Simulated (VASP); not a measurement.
# Settings for Fe: density of states at the Fermi level

Fe, Im-3m (no. 229), 1 atom in the cell. PBEsol, density of states on a second, denser mesh; PAW potentials Fe (PBE set). VASP 6.6.1.

Wanted: states at the Fermi level within 5 %; Fermi level on the dense mesh within 0.02 eV.

POSCAR:
```
Fe
1.0
   -1.4430000000      1.4430000000      1.4430000000
    1.4430000000     -1.4430000000      1.4430000000
    1.4430000000      1.4430000000     -1.4430000000
Fe
1
Direct
    0.0000000000      0.0000000000      0.0000000000
```

The series start from KSPACING_OPT: 0.14; k mesh: 11 × 11 × 11; Cutoff ENCUT (eV): 400; NEDOS: 3001; KPOINTS_OPT_MODE: 1. Each series keeps the choices made before it, and each single choice may use up half of a tolerance.

## KSPACING_OPT

| KSPACING_OPT | States at the Fermi level (states/eV/atom) | Fermi level on the dense mesh (eV) | Time (s) |
|---|---|---|---|
| 0.4 | 1.008 | 5.027 | 10 |
| 0.28 | 1.202 | 5.038 | 11 |
| 0.2 | 1.131 | 5.050 | 15 |
| 0.14 | 1.143 | 5.057 | 23 |
| 0.1 | 1.125 | 5.061 | 46 |
| 0.075 | 1.124 | 5.062 | 108 |
| 0.06 (reference) | 1.123 | 5.063 | 239 |

## k mesh

| k mesh | States at the Fermi level (states/eV/atom) | Fermi level on the dense mesh (eV) | Time (s) |
|---|---|---|---|
| 6 × 6 × 6 | 1.135 | 5.081 | 16 |
| 7 × 7 × 7 | 1.145 | 5.032 | 17 |
| 9 × 9 × 9 | 1.141 | 5.050 | 18 |
| 11 × 11 × 11 | 1.143 | 5.057 | 23 |
| 14 × 14 × 14 (reference) | 1.139 | 5.059 | 24 |

## Cutoff ENCUT (eV)

| Cutoff ENCUT (eV) | States at the Fermi level (states/eV/atom) | Fermi level on the dense mesh (eV) | Time (s) |
|---|---|---|---|
| 250 | 1.146 | 5.020 | 13 |
| 300 | 1.159 | 5.054 | 14 |
| 350 | 1.152 | 5.053 | 17 |
| 400 | 1.141 | 5.050 | 18 |
| 500 | 1.141 | 5.049 | 24 |
| 600 | 1.14 | 5.049 | 30 |
| 750 (reference) | 1.14 | 5.048 | 43 |

## NEDOS

| NEDOS | States at the Fermi level (states/eV/atom) | Fermi level on the dense mesh (eV) | Time (s) |
|---|---|---|---|
| 301 | 1.337 | 5.056 | 14 |
| 1001 | 1.151 | 5.054 | 14 |
| 3001 | 1.159 | 5.054 | 14 |
| 9001 (reference) | 1.144 | 5.055 | 14 |

## KPOINTS_OPT_MODE

| KPOINTS_OPT_MODE | States at the Fermi level (states/eV/atom) | Fermi level on the dense mesh (eV) | Time (s) |
|---|---|---|---|
| 1 | 1.151 | 5.054 | 14 |
| 2 | 1.151 | 5.054 | 13 |

## Question

The rows run from the loosest to the tightest (no order: KPOINTS_OPT_MODE). For each series: choose the loosest value from which every tighter one stays within half of the tolerance; where there is no order, keep the first row unless others stay within half of the tolerance and take at least 30 % less time, and then take the fastest.

## Answer

- KSPACING_OPT: 0.14
- k mesh: 9 × 9 × 9
- Cutoff ENCUT (eV): 300
- NEDOS: 1001
- KPOINTS_OPT_MODE: 1

## All choices together

| Input | States at the Fermi level (states/eV/atom) | Fermi level on the dense mesh (eV) | Time (s) |
|---|---|---|---|
| program defaults, k points 0.5 per Å apart (naive) | 0.9015 | 5.073 | 2.7 |
| chosen settings | 1.151 | 5.054 | 14 |
| reference settings throughout | 1.117 | 5.064 | 446 |

The tolerance is met.

## The input

INCAR:
```
PREC = Accurate ; ENCUT = 300
EDIFF = 1E-6 ; ISMEAR = -5
SIGMA = 0.05 ; LASPH = True
LREAL = False ; ALGO = Normal
NELM = 120 ; LWAVE = False
LCHARG = False ; NBANDS = 16
KPAR = 2 ; GGA = PS
ISPIN = 2 ; MAGMOM = 3
LMAXMIX = 4 ; NEDOS = 1001
KSPACING_OPT = 0.14 ; KPOINTS_OPT_MODE = 1
```

KPOINTS:
```
Automatic mesh
0
Gamma
  9 9 9
  0 0 0
```

Commands:
```
cat potpaw_PBE.64/Fe/POTCAR > POTCAR
mpirun -np 2 vasp_std > vasp.out
```

The chosen input took VASP 6.6.1 14 s on 2 cores (AMD EPYC 9R14 (Zen 4)), a shared host.

## An input that fails: no diagonalisation on the second mesh

It runs to its end, but against the unchanged starting input it is off by 56 % in the states at the Fermi level, 25.198 eV in the Fermi level on the dense mesh.

Changes against the starting input:
```
- KPOINTS_OPT_MODE = 1
+ KPOINTS_OPT_MODE = 0
```
